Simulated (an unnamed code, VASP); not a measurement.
# TiS2 in two plane-wave programs

Aim: how closely do two programs agree when they are given the same cell, functional and k mesh? The cell is taken from a series of runs on this material, whose earlier steps may have relaxed, scaled, displaced or heated it; both programs get it as it stands.

Main program and level: unnamed code; plane waves, with VASP 6.6.1 beside it; PBE with D3(BJ).

## (1) The structure

It takes space group P-3m1 (No. 164, trigonal). Conventional cell: a = 3.495 Å, b = 3.495 Å, c = 5.440 Å, α = 90.00°, β = 90.00°, γ = 120.00°. Nearest to S lie 3 Ti at 2.44 Å. Nearest to Ti lie 6 S at 2.44 Å. Farther neighbours and most contacts between anions are not listed.

## (2) the unnamed code: zone-centre phonons, PBE with D3(BJ)

The unnamed code runs on its PAW soft_1 files.

Second derivatives magnify differences that forces hide, and they need a tight electronic threshold.

input.yaml

```yaml
crystal:
  lattice:
    - [3.4949804533, 0.0, 0.0]
    - [-1.7474902266, 3.0267418583, 0.0]
    - [0.0, 0.0, 5.4396293625]
  atoms:
    - { symbol: S, position: [0.3333333333, 0.6666666667, 0.2523041156] }
    - { symbol: S, position: [0.6666666667, 0.3333333333, 0.7476958844] }
    - { symbol: Ti, position: [0.0, 0.0, 0.0] }
kpoints:
  mp_grid: { grid: [15, 15, 8] }
hamiltonian:
  xc: pbe
  dispersion: d3bj
  pseudopotentials: { kind: paw, paw: { folder: soft_1 } }
scf:
  occupations: { method: methfessel_paxton, width: 0.2 }
output:
  eigenvalues: true
phonons:
  method: dfpt
```

On the command line:

```
> dft run input.yaml --threads 4 --pin off --max-ram 10240MiB --backend cpu --events-out ev --progress --plain --runs-dir out
```

Numbers of over 12 decimals in the logs are rounded to 6 here.

The program printed:

```text
Engine: dft, x86_64-unknown-linux-gnu
Pseudopotentials: kind: paw
Pseudopotential: S, paw, valence charge 6, recommended cutoff 420 eV (normal), soft_1/S.paw
Pseudopotential: Ti, paw, valence charge 12, recommended cutoff 420 eV (normal), soft_1/Ti.paw
Functional definition: PBE
  parameter kappa = 0.804
  parameter beta = 0.066725
  exchange = pbe_x(kappa = kappa, mu = beta*pi^2/3)
  correlation = pbe_c(beta = beta)
Crystal: 3 atoms, lattice volume = 57.543 Å³
Basis set: ecut = 420 eV, 1105 PW (Γ), exchange–correlation on 48×48×80 points (8 copies of the dense FFT grid, shifted against one another)
Bands: 16, of which v1, the nominal top of the filled ones, is band 12 counted from 1 (11 counted from 0)
Symmetry: 12 space group operations
k-points: 488 of 1800 (irreducible under 2 space group operations, time reversal used)
Non-local potential: S, projectors of the file, l = 0: 2, l = 1: 2, l = 2: 1
Non-local potential: Ti, projectors of the file, l = 0: 3, l = 1: 2, l = 2: 3, l = 3: 1
PAW form: soft (Blöchl's): semilocal exchange-correlation on the pseudo side does not see the compensation charge
PAW one-centre angular grid: S, 110 points (default); XC on 64 Gauss nodes
PAW one-centre angular grid: Ti, 590 points (default); XC on 64 Gauss nodes
Initial density: superposition of atomic densities (chi_scale 0.1, normalization cell, long waves kept (reshape's long-wave potential 0.04 eV rms))
Initial wavefunctions: pseudopotential atomic-orbital guess
Functional: x = pbe(κ = 0.804, μ = 0.219515), c = pbe(β = 0.066725)
SCF iter   1: F=—  HF=-4309.913967 eV  |F-HF|=—  |Δ(HF+E_count)|=         —  Δρ=7.17e-2  dr2=8.69e0  ethr=3.10e-3  ⟨swp⟩=5.6  Hψ=42346  notcnv=0
preconditioner: auto → Kerker (q_TF=auto, 2.358 Å⁻¹)  [metal: Δε(μ)=0.030 eV  Ē_g=6.344 eV  σ=0.200 eV  W_gap=0.12  n_scr=10 (ndim 8)  ℏωp=19.6 eV  f_vac=0.000  D(μ)=1.91/eV (n_scr^D=22)]
SCF iter   2: F=—  HF=-4309.180526 eV  |F-HF|=—  |Δ(HF+E_count)|=   7.33e-1  S|Δr|=    0.00e0  Δρ=3.75e-2  dr2=2.88e0  ethr=3.10e-3  ⟨swp⟩=2.4  Hψ=12660  notcnv=0
SCF iter   3: F=—  HF=-4308.765536 eV  |F-HF|=—  |Δ(HF+E_count)|=   4.15e-1  S|Δr|=    0.00e0  Δρ=8.09e-3  dr2=1.08e-1  ethr=3.10e-3  ⟨swp⟩=2.8  Hψ=13152  notcnv=0
SCF iter   4: F=—  HF=-4308.753270 eV  |F-HF|=—  |Δ(HF+E_count)|=   1.23e-2  S|Δr|=    0.00e0  Δρ=3.03e-3  dr2=1.04e-2  ethr=4.52e-4  ⟨swp⟩=1.6  Hψ=11590  notcnv=0
SCF iter   5: F=—  HF=-4308.754795 eV  |F-HF|=—  |Δ(HF+E_count)|=   1.52e-3  S|Δr|=    0.00e0  Δρ=1.19e-3  dr2=1.23e-3  ethr=4.34e-5  ⟨swp⟩=2.0  Hψ=10730  notcnv=0
SCF iter   6: F=—  HF=-4308.755361 eV  |F-HF|=—  |Δ(HF+E_count)|=   5.66e-4  S|Δr|=    0.00e0  Δρ=3.08e-4  dr2=7.95e-5  ethr=5.14e-6  ⟨swp⟩=2.0  Hψ=10958  notcnv=0
SCF iter   7: F=—  HF=-4308.755405 eV  |F-HF|=—  |Δ(HF+E_count)|=   4.37e-5  S|Δr|=    0.00e0  Δρ=8.13e-5  dr2=5.56e-6  ethr=3.31e-7  ⟨swp⟩=2.8  Hψ=13982  notcnv=0
SCF iter   8: F=—  HF=-4308.755411 eV  |F-HF|=—  |Δ(HF+E_count)|=   6.26e-6  S|Δr|=    0.00e0  Δρ=1.99e-5  dr2=2.91e-7  ethr=2.32e-8  ⟨swp⟩=2.0  Hψ=11236  notcnv=0
SCF iter   9: F=—  HF=-4308.755411 eV  |F-HF|=—  |Δ(HF+E_count)|=   2.41e-7  S|Δr|=    0.00e0  Δρ=6.25e-6  dr2=3.23e-8  ethr=1.21e-9  ⟨swp⟩=2.0  Hψ=11714  notcnv=0
SCF iter  10: F=—  HF=-4308.755411 eV  |F-HF|=—  |Δ(HF+E_count)|=   9.69e-9  S|Δr|=    0.00e0  Δρ=1.04e-6  dr2=6.78e-10  ethr=1.35e-10  ⟨swp⟩=2.1  Hψ=10752  notcnv=0
SCF iter  11: F=—  HF=-4308.755411 eV  |F-HF|=—  |Δ(HF+E_count)|=  4.29e-10  S|Δr|=    0.00e0  Δρ=2.94e-7  dr2=5.47e-11  ethr=2.83e-12  ⟨swp⟩=2.2  Hψ=13812  notcnv=0
SCF iter  12: F=-4308.755411 eV  HF=-4308.755411 eV  |F-HF|=4.55e-12  |Δ(HF+E_count)|=  8.09e-11  S|Δr|=    0.00e0  Δρ=7.41e-8  dr2=3.66e-12  ethr=1.00e-12  ⟨swp⟩=7.3  Hψ=37509  notcnv=0
the search or the solves at the SCF's close seem to have found levels that the self-consistency loop had missed (the run counts 1). By its estimate they hold under 1e-12 electrons; where the run keeps them, the occupations were computed again with them
SCF 1 converged in 12 iterations: F = -4308.755411 eV  dr2 = 3.66e-12
  greatest PAW one-centre occupation: 0.999 electrons in one spin orbital (limit 2), on the Ti atom at site 2 (counted from 0), in its partial waves of l = 0
DFPT response loops at Γ: preconditioner auto → Kerker (q_TF=auto, 2.358 Å⁻¹) (partly filled bands, converged f_vac=0.005); β = 1.00, the filter's whole step (`scf.mixing.beta` (0.50) is not read by the response loops under this deck's `scf.mixing.preconditioner`; to damp them name `kerker` or `kerker_dos`, under which they read `scf.mixing.beta`, and type it under 1.00, their step now; both keys bind the ground state too); Broyden in place of MSR1
SCF converged after 12 iterations
Stability not checked: this state was not tested for a lower state beside it, because cold or Methfessel-Paxton smearing, or corrected tetrahedra, fill the levels in a way that the test cannot read (fill_not_monotonic; see scf.lower_state_search)
Free energy (F): -4308.755411 eV
Harris-Foulkes:  -4308.755411 eV  (|F-HF|=4.55e-12)
Internal energy: -4308.760185 eV  (E = F + TS)
E sigma→0 (E₀):  -4308.756605 eV
Entropy (-TS):   0.004774 eV (1.591 meV/atom)
Fermi energy:    7.926276 eV
--- Per-component energies (eV) ---
  E_band       = -215.722710
  E_kinetic    = 489.000779
  E_local      = -1575.585892  (includes V_loc(G=0)·N_el)
  E_nonlocal   = 127.674666
  E_hartree    = 622.151889
  E_xc         = -293.976107
  E_vxc        = -310.856568  (∫ρ·V_xc dr)
  E_paw        = -2257.532838  (= ΣΔE_a)
  E_vpaw       = -190.259368  (= ΣTr[D̂ρ^β])
  E_aug_tail   = -0.000078  (compensation charges beyond the density's cutoff)
  E_ewald      = -1419.340993
  E_disp       = -1.151611  (pairwise vdW)
  E_smearing   = 0.004774  (= −TS)
  E_closure    = -0.000000  (closes the sum)
  Σ components = -4308.755411   (vs F -4308.755411, Δ=0.00e0)
--- Band table (eV; the first three rows and the last of 488) ---
  k-point 0: bands = [... 8 lower, 4.7757, 7.6811, 7.6811, 8.1121, 8.1870, 8.1870, 8.8313, 11.1088]
  k-point 1: bands = [... 8 lower, 4.7852, 7.6425, 7.6425, 7.6946, 8.1838, 8.1838, 9.0130, 11.1678]
  k-point 2: bands = [... 8 lower, 4.8088, 6.8981, 7.5534, 7.5534, 8.1744, 8.1744, 9.1965, 11.3108]
  k-point 487: bands = [... 8 lower, 4.5780, 4.7678, 5.3239, 6.0974, 8.6594, 9.2347, 9.3667, 10.6190]
--- Phonons (Γ-DFPT): 4 representative perturbations + reference, on 488 of 1800 k-points (Σ response iterations 12) ---
  k mesh reduced under 2 symmetry operations, with k and −k counted as one. Each operation leaves every solved perturbation unchanged. A smaller set is not used because it would not reduce the number of displacements times k-points to solve
  ASR residual: 3.370e-5 → 0.000e0 eV/Å²; symmetrization residual: 1.126e-5 eV/Å²
  pairwise dispersion correction: d3bj (s6 = 1.0, s8 = 0.7875, a1 = 0.4289, a2_bohr = 4.4407), with the weights of each atom's references fixed at the reference crystal's, and the forces and stress that the weights' published response gives there kept as a pressure on the atom's counted neighbours (hamiltonian.dispersion)
  ASR residual per site (eV/Å²): 3.37e-5 3.37e-5 3.37e-5
  Γ frequencies (cm⁻¹): 0.00 0.00 0.00 122.25 122.25 238.08 238.08 323.13 341.07
  non-analytic LO–TO correction: not included (Born effective charges unavailable; polar crystals: no LO–TO splitting at Γ)
```

Wall time 1.9 min (4 threads of Intel Xeon at 2.50GHz (Skylake/Cascade Lake), shared host); peak memory 1.6 GiB.

Reading the cycles: dr2 is the Hartree energy of the density residual (eV), the measure of convergence; HF is the Harris–Foulkes estimate of the energy, which meets the free energy F at convergence.

(Part 1 of 2 ends here.)

[Lines on the potential files, build, host, timing and source positions are cut from VASP's logs without a mark.]

[Logs are printed without paths, hosts, clocks, repeated set-up lines and the standing remarks that a program may print on its own settings, such as how far it seeks lower states.]

[Hosts, paths, dates, database ids (printed as entryN), source tags and the programs' standing remarks are cut or masked in the printed files.]

[VASP runs that did not converge can be left out without a line of their own.]
